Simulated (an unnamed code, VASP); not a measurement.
# La2O3: VASP beside the unnamed code, part 3 of 3

Aim: how closely do two programs agree when they are given the same cell, functional and k mesh? The cell is taken from a series of runs on this material, whose earlier steps may have relaxed, scaled, displaced or heated it; both programs get it as it stands.

VASP 6.6.1 and the unnamed code.

So far: Starting point; VASP: zone-centre phonons, LDA.

## 3. The unnamed code: zone-centre phonons, LDA

Level of this step: the unnamed code beside VASP: Kohn-Sham DFT, plane waves, LDA (unnamed code).

The unnamed code runs on its PAW soft_1 files.

The same cell, functional (in two slightly different forms) and mesh now go to the unnamed code, which takes its cutoff from its data sets.

input.yaml reads:

```yaml
crystal:
  lattice:
    - [3.8961175933, 0.0, 0.0]
    - [-1.9480587966, 3.3741368119, 0.0]
    - [0.0, 0.0, 6.02926738]
  atoms:
    - { symbol: O, position: [0.6666666667, 0.3333333333, 0.3545004738] }
    - { symbol: O, position: [0.3333333333, 0.6666666667, 0.6454995262] }
    - { symbol: O, position: [0.0, 0.0, 0.0] }
    - { symbol: La, position: [0.6666666667, 0.3333333333, 0.7543633109] }
    - { symbol: La, position: [0.3333333333, 0.6666666667, 0.2456366891] }
kpoints:
  mp_grid: { grid: [9, 9, 4] }
hamiltonian:
  xc: lda
  pseudopotentials: { kind: paw, paw: { folder: soft_1 }, xc_functional: pbe }
scf:
  occupations: { method: fixed }
output:
  eigenvalues: true
phonons:
  method: dfpt
  dielectric: true
  rigid_motions: translations
```

On the command line:

```console
> dft run input.yaml --threads 4 --pin off --max-ram 16384MiB --backend cpu --events-out ev --progress --plain --runs-dir out
```

Numbers of over 12 decimals in the logs are rounded to 6 here.

The program printed:

```text
Engine: dft, aarch64-unknown-linux-gnu
Pseudopotentials: kind: paw
Pseudopotential: O, paw, valence charge 6, recommended cutoff 420 eV (normal), soft_1/O.paw
Pseudopotential: La, paw, valence charge 11, recommended cutoff 420 eV (normal), soft_1/La.paw
Functional definition: SPW92
  exchange = slater_x
  correlation = pw_c
Crystal: 5 atoms, lattice volume = 79.261 Å³
Basis set: ecut = 420 eV, 1533 PW (Γ), exchange–correlation on 54×54×90 points (8 copies of the dense FFT grid, shifted against one another)
Bands: 25, of which v1, the nominal top of the filled ones, is band 20 counted from 1 (19 counted from 0)
Symmetry: 12 space group operations
k-points: 95 of 324 (irreducible under 2 space group operations, time reversal used)
Non-local potential: O, projectors of the file, l = 0: 2, l = 1: 2, l = 2: 1
Non-local potential: La, projectors of the file, l = 0: 3, l = 1: 2, l = 2: 2, l = 3: 3
PAW form: soft (Blöchl's): semilocal exchange-correlation on the pseudo side does not see the compensation charge
PAW frozen core: O, regenerated for the run's functional, and the local potential with it (the file was generated under x = pbe(κ = 0.804, μ = 0.219515), c = pbe(β = 0.066725))
PAW frozen core: La, regenerated for the run's functional, and the local potential with it (the file was generated under x = pbe(κ = 0.804, μ = 0.219515), c = pbe(β = 0.066725))
PAW one-centre angular grid: O, 110 points (default); XC on 64 Gauss nodes
PAW one-centre angular grid: La, 590 points (default); XC on 64 Gauss nodes
Initial density: superposition of atomic densities (chi_scale 0.1, normalization cell, long waves kept (reshape's long-wave potential 0.03 eV rms))
Initial wavefunctions: pseudopotential atomic-orbital guess
Functional: x = slater, c = lda
SCF iter   1: F=—  HF=-13829.073173 eV  |F-HF|=—  |Δ(HF+E_count)|=         —  Δρ=7.24e-2  dr2=3.89e0  ethr=3.10e-3  ⟨swp⟩=4.0  Hψ=9502  notcnv=0  defer=146
preconditioner: auto → Resta (q_TF=auto, 2.434 Å⁻¹)  ε∞=5.7  [insulator: Δε(μ)=2.840 eV  Ē_g=11.524 eV  n_scr=22 (ndim 8)  ℏωp=25.0 eV  f_vac=0.000  ε∞_Penn≈5.7]
SCF iter   2: F=—  HF=-13828.486077 eV  |F-HF|=—  |Δ(HF+E_count)|=   5.87e-1  Δρ=3.44e-2  dr2=1.10e0  ethr=3.10e-3  ⟨swp⟩=4.9  Hψ=6220  notcnv=0  defer=164
SCF iter   3: F=—  HF=-13828.345180 eV  |F-HF|=—  |Δ(HF+E_count)|=   1.41e-1  Δρ=1.61e-2  dr2=2.78e-1  ethr=2.76e-3  ⟨swp⟩=2.1  Hψ=4080  notcnv=0  defer=173
SCF iter   4: F=—  HF=-13828.303163 eV  |F-HF|=—  |Δ(HF+E_count)|=   4.20e-2  Δρ=5.56e-3  dr2=2.87e-2  ethr=6.96e-4  ⟨swp⟩=4.3  Hψ=4415  notcnv=0  defer=266
SCF iter   5: F=—  HF=-13828.300098 eV  |F-HF|=—  |Δ(HF+E_count)|=   3.07e-3  Δρ=3.75e-3  dr2=1.07e-2  ethr=7.18e-5  ⟨swp⟩=4.7  Hψ=4508  notcnv=0  defer=280
SCF iter   6: F=—  HF=-13828.298764 eV  |F-HF|=—  |Δ(HF+E_count)|=   1.33e-3  Δρ=1.02e-3  dr2=8.53e-4  ethr=2.67e-5  ⟨swp⟩=2.5  Hψ=3388  notcnv=0  defer=281
SCF iter   7: F=—  HF=-13828.299075 eV  |F-HF|=—  |Δ(HF+E_count)|=   3.12e-4  Δρ=2.03e-4  dr2=3.75e-5  ethr=2.13e-6  ⟨swp⟩=2.7  Hψ=3829  notcnv=0  defer=281
SCF iter   8: F=—  HF=-13828.299082 eV  |F-HF|=—  |Δ(HF+E_count)|=   7.21e-6  Δρ=2.89e-5  dr2=8.81e-7  ethr=9.38e-8  ⟨swp⟩=2.1  Hψ=3775  notcnv=0  defer=276
SCF iter   9: F=—  HF=-13828.299082 eV  |F-HF|=—  |Δ(HF+E_count)|=   4.60e-7  Δρ=5.32e-6  dr2=2.28e-8  ethr=2.20e-9  ⟨swp⟩=2.2  Hψ=4057  notcnv=0  defer=258
SCF iter  10: F=—  HF=-13828.299082 eV  |F-HF|=—  |Δ(HF+E_count)|=  3.00e-10  Δρ=1.05e-6  dr2=9.56e-10  ethr=5.70e-11  ⟨swp⟩=2.0  Hψ=3915  notcnv=0  defer=258
SCF iter  11: F=-13828.299082 eV  HF=-13828.299082 eV  |F-HF|=9.09e-12  |Δ(HF+E_count)|=  1.42e-10  Δρ=1.57e-7  dr2=1.90e-11  ethr=1.00e-12  ⟨swp⟩=19.6  Hψ=20081  notcnv=0
SCF 1 converged in 11 iterations: F = -13828.299082 eV  dr2 = 1.90e-11
  greatest PAW one-centre occupation: 0.972 electrons in one spin orbital (limit 2), on the La atom at site 4 (counted from 0), in its partial waves of l = 0
NSCF: frozen V_eff on 4 k-points
DFPT response loops at Γ: preconditioner auto → Resta (q_TF=auto, 2.434 Å⁻¹)  ε∞=4.0 (no band partly filled); β = 1.00, the filter's whole step (`scf.mixing.beta` (0.50) is not read by the response loops at its default; to damp them type it under 1.00, their step now; it binds the ground state too); Broyden in place of MSR1
── the response to a field inside a basis, on 10×10×4 k-points: an SCF that follows is theirs, and a resumed run solves both again ──
Bands: 21, of which v1, the nominal top of the filled ones, is band 20 counted from 1 (19 counted from 0)
k-points: 110 of 400 (irreducible under 4 space group operations)
Initial density: handed on by an earlier stage of this run
Initial wavefunctions: pseudopotential atomic-orbital guess (no wavefunctions were taken with the density)
Eigensolver: Dense (110 Hₖ)
SCF iter   1: F=—  HF=-13828.293361 eV  |F-HF|=—  |Δ(HF+E_count)|=         —  Δρ=3.85e-4  dr2=2.37e-5  ethr=1.00e-1
preconditioner: auto → Resta (q_TF=auto, 2.434 Å⁻¹)  ε∞=5.5  [insulator: Δε(μ)=3.837 eV  Ē_g=11.787 eV  n_scr=22 (ndim 8)  ℏωp=25.0 eV  f_vac=0.018  ε∞_Penn≈5.5]
SCF iter   2: F=—  HF=-13828.293354 eV  |F-HF|=—  |Δ(HF+E_count)|=   6.84e-6  Δρ=1.60e-4  dr2=9.33e-6  ethr=5.93e-8
SCF iter   3: F=—  HF=-13828.293352 eV  |F-HF|=—  |Δ(HF+E_count)|=   1.82e-6  Δρ=8.59e-5  dr2=1.11e-6  ethr=2.33e-8
SCF iter   4: F=-13828.293352 eV  HF=-13828.293352 eV  |F-HF|=4.58e-8  |Δ(HF+E_count)|=   3.54e-7  Δρ=9.14e-6  dr2=5.68e-8  ethr=2.77e-9
SCF 1 converged in 4 iterations: F = -13828.293352 eV  dr2 = 5.68e-8
DFPT response loops at Γ: mixed as the last ones told, above
SCF converged after 11 iterations
Free energy (F): -13828.299082 eV
Harris-Foulkes:  -13828.299082 eV  (|F-HF|=9.09e-12)
Internal energy: -13828.299082 eV  (E = F + TS)
E sigma→0 (E₀):  -13828.299082 eV
Fermi energy:    9.679437 eV
--- Per-component energies (eV) ---
  E_band       = -3.898566
  E_kinetic    = 880.070481
  E_local      = -1461.527312  (includes V_loc(G=0)·N_el)
  E_nonlocal   = 344.587599
  E_hartree    = 542.611977
  E_xc         = -498.944468
  E_vxc        = -566.382645  (∫ρ·V_xc dr)
  E_paw        = -10943.074380  (= ΣΔE_a)
  E_vpaw       = -285.872945  (= ΣTr[D̂ρ^β])
  E_aug_tail   = 0.002348  (compensation charges beyond the density's cutoff)
  E_ewald      = -2692.959745
  E_core_change = 0.934417  (= ΣΔE_core)
  E_smearing   = -0.000000  (= −TS)
  E_closure    = 0.000000  (closes the sum)
  Σ components = -13828.299082   (vs F -13828.299082, Δ=0.00e0)
--- Band table (eV; the first three rows and the last of 95) ---
  k-point 0: bands = [... 16 lower, 7.9077, 9.2458, 9.2458, 9.5272, 13.9033, 14.2373, 14.2373, 14.9170, ... 1 higher]
  k-point 1: bands = [... 16 lower, 8.3129, 9.2064, 9.3008, 9.3008, 14.0669, 14.3169, 14.3169, 14.9077, ... 1 higher]
  k-point 2: bands = [... 16 lower, 8.6100, 8.8022, 9.3642, 9.3642, 14.3319, 14.3909, 14.3909, 14.6755, ... 1 higher]
  k-point 94: bands = [... 16 lower, 8.9281, 8.9574, 9.3935, 9.6740, 14.1766, 14.3546, 14.4755, 14.9192, ... 1 higher]
--- Phonons (Γ-DFPT): 6 representative perturbations + reference, on 95 of 324 k-points (Σ response iterations 23) ---
  k mesh reduced under 2 symmetry operations, with k and −k counted as one. Each operation leaves every solved perturbation unchanged. A smaller set is not considered because the run solves the response to a homogeneous field
  ASR residual: 1.313e-4 → 0.000e0 eV/Å²; symmetrization residual: 1.787e-6 eV/Å²
  ASR residual per site (eV/Å²): 2.83e-5 2.83e-5 1.31e-4 3.17e-5 3.17e-5
  Γ frequencies (cm⁻¹): 0.00 0.00 0.00 104.51 104.51 186.06 186.06 193.41 194.88 364.76 364.76 391.84 398.75 398.75 440.01
  ε∞ (high-frequency dielectric tensor):
        4.890000     0.000000     0.000000
        0.000000     4.890000     0.000000
        0.000000     0.000000     4.828153
  ε⁰ (static dielectric tensor: ions relaxed, cell fixed):
       26.305784     0.000000     0.000000
        0.000000    26.305784    -0.000000
        0.000000    -0.000000    26.783612
  ε⁰ − ε∞ (ionic part):
       21.415784     0.000000     0.000000
        0.000000    21.415784    -0.000000
        0.000000    -0.000000    21.955458
  softest optical mode at Γ: 104.51 cm⁻¹; the repairs (sum rule, projections) moved no ω² at Γ by more than (1.64 cm⁻¹)²
  Born effective charges Z* (e; rows j = field, columns β = displacement):
    site 0:
        -2.84993   -0.00000   -0.00000
        -0.00000   -2.84993   -0.00000
        -0.00000   -0.00000   -2.55955
    site 1:
        -2.84993   -0.00000   -0.00000
        -0.00000   -2.84993   -0.00000
        -0.00000   -0.00000   -2.55955
    site 2:
        -2.71332   -0.00000   -0.00000
        -0.00000   -2.71332   -0.00000
        -0.00000   -0.00000   -2.58698
    site 3:
         4.20659    0.00000    0.00000
         0.00000    4.20659    0.00000
         0.00000    0.00000    3.85304
    site 4:
         4.20659    0.00000    0.00000
         0.00000    4.20659    0.00000
         0.00000    0.00000    3.85304
  Z* charge neutrality: 1.764e-3 e pre-enforcement
  solved inside a basis spanned on kpoints, on 10×10×4 k-points, its susceptibility summed on 12×12×6: ε∞ is read to err by 1.3e-2, Z* by 1.4e-2 e (field_mesh: kpoints solves on kpoints); Z* is corrected for what the basis lacks
  optical modes at Γ without the LO–TO term, one row a degenerate level:
      ω (cm⁻¹)  modes    IR ((D/Å)²/amu)
[...]
optical modes at Γ + LO–TO along q̂ = [1.0000, 0.0000, 0.0000]:
      ω (cm⁻¹)  modes    IR ((D/Å)²/amu)
[...]
optical modes at Γ + LO–TO along q̂ = [0.0000, 1.0000, 0.0000]:
      ω (cm⁻¹)  modes    IR ((D/Å)²/amu)
[...]
optical modes at Γ + LO–TO along q̂ = [0.0000, 0.0000, 1.0000]:
      ω (cm⁻¹)  modes    IR ((D/Å)²/amu)
        104.51      2             0.0000
        186.06      2            46.4014
        193.41      1             0.0000
        364.76      2            33.4359
        391.84      1             0.0000
        393.70      1             7.4946
        398.75      2             0.0000
        513.00      1            25.9816
```

Run time: 87 s. Hardware: 4 threads of Arm Neoverse V2, shared host; peak memory 1.2 GiB.

The column dr2 measures how far the density is from self-consistency, as an energy; F and HF (Harris–Foulkes) agree once it is small.

## 4. Side by side

Known differences besides the potentials themselves: the two LDA forms differ slightly; fixed occupations in the unnamed code, narrow Gaussian smearing in VASP; VASP's response is taken on the typed mesh, the unnamed code refines its own for the field response alone; the cutoff is 420 eV in the unnamed code and 600 eV in VASP; VASP's log shows a relativistic correction to its local exchange, the unnamed code's none; VASP's log repeats an internal error in its field response. Total energies have different zeros and are not compared.

Compared:

| quantity | unnamed code | VASP | difference |
| --- | --- | --- | --- |
| ε∞ xx | 4.89 | 4.90 | -0.11 % |
| ε∞ yy | 4.89 | 4.90 | -0.11 % |
| ε∞ zz | 4.83 | 4.83 | -0.06 % |
| Born charge of O1 (mean of the diagonal) (e) | -2.75 | -2.75 | 0.00 |
| Born charge of La4 (mean of the diagonal) (e) | 4.09 | 4.09 | 0.00 |
| optical mode 1 to 2 (cm⁻¹) | 104.5 | 105.3 | -0.74 % |
| optical mode 3 to 4 (cm⁻¹) | 186.1 | 185.7 | +0.21 % |
| optical mode 5 (cm⁻¹) | 193.4 | 193.8 | -0.20 % |
| optical mode 6 (cm⁻¹) | 194.9 | 195.3 | -0.22 % |
| optical mode 7 to 8 (cm⁻¹) | 364.8 | 364.3 | +0.14 % |
| optical mode 9 (cm⁻¹) | 391.8 | 391.8 | +0.01 % |
| optical mode 10 to 11 (cm⁻¹) | 398.8 | 398.2 | +0.14 % |
| optical mode 12 (cm⁻¹) | 440.0 | 440.4 | -0.09 % |

Modes are paired by rising frequency, not by their patterns, so a pair may set unlike modes beside each other; they are those without the splitting of longitudinal modes.

## 5. Results

| Property | Result |
| --- | --- |
| r.m.s. difference of the optical zone-centre modes, each program's sorted by frequency (zone-centre phonons, LDA) | 0.52 cm⁻¹ |
| difference in optical mode 1 to 2 (zone-centre phonons, LDA) | -0.7 % |

In words: The r.m.s. difference of the optical zone-centre modes, each program's sorted by frequency is 0.52 cm⁻¹ (zone-centre phonons, LDA). Among the rows given in per cent, the largest difference of the zone-centre phonons, LDA pair is in optical mode 1 to 2, -0.7 %. Such differences can come from data sets, numerical settings and the points named under the comparisons, not from the functional's error against experiment.

[Lines on the potential files, build, host, timing and source positions are cut from VASP's logs without a mark.]

[Logs are printed without paths, hosts, clocks, repeated set-up lines and the standing remarks that a program may print on its own settings, such as how far it seeks lower states.]

[Hosts, paths, dates, database ids (printed as entryN), source tags and the programs' standing remarks are cut or masked in the printed files.]

[VASP runs that did not converge can be left out without a line of their own.]
